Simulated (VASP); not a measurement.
YS, 2 atoms in the cell. Symmetry: Fm-3m, No. 225, cubic system. Conventional cell: a = 5.487 Å, b = 5.487 Å, c = 5.487 Å, α = 90.00°, β = 90.00°, γ = 90.00°. Y (site symmetry m-3m) is surrounded by 6 S at 2.74 Å. Around S (site symmetry m-3m) lie 6 Y at 2.74 Å. 

| Property | Result |
| --- | --- |
| Program | VASP 6.6.1 |
| Task | single point |
| Functional | optPBE-vdW |
| Potentials or basis | VASP PAW PBE potentials, release 64 (Y_sv, S) |
| Cutoff | 520 eV |
| k mesh | 8 × 8 × 8 |
| Occupations | gaussian, width 0.05 eV |
| Spin | no spin polarisation |
| Further INCAR settings | ALGO = Normal; EDIFF = 1.00e-06 |

Potentials or basis: VASP PAW PBE potentials, release 64 (Y_sv, S).

Run with:

```sh
$ python run.py
```

Hardware: 1 thread of Intel(R) Xeon(R) Platinum 8488C (Sapphire Rapids), on a shared host.

Q: How long does it take, and how much memory?

A: Run time: 92 s on 1 thread of Intel(R) Xeon(R) Platinum 8488C (Sapphire Rapids), on a shared host, peak memory 0.37 GiB. Counts: scf iterations 13, k points 29.
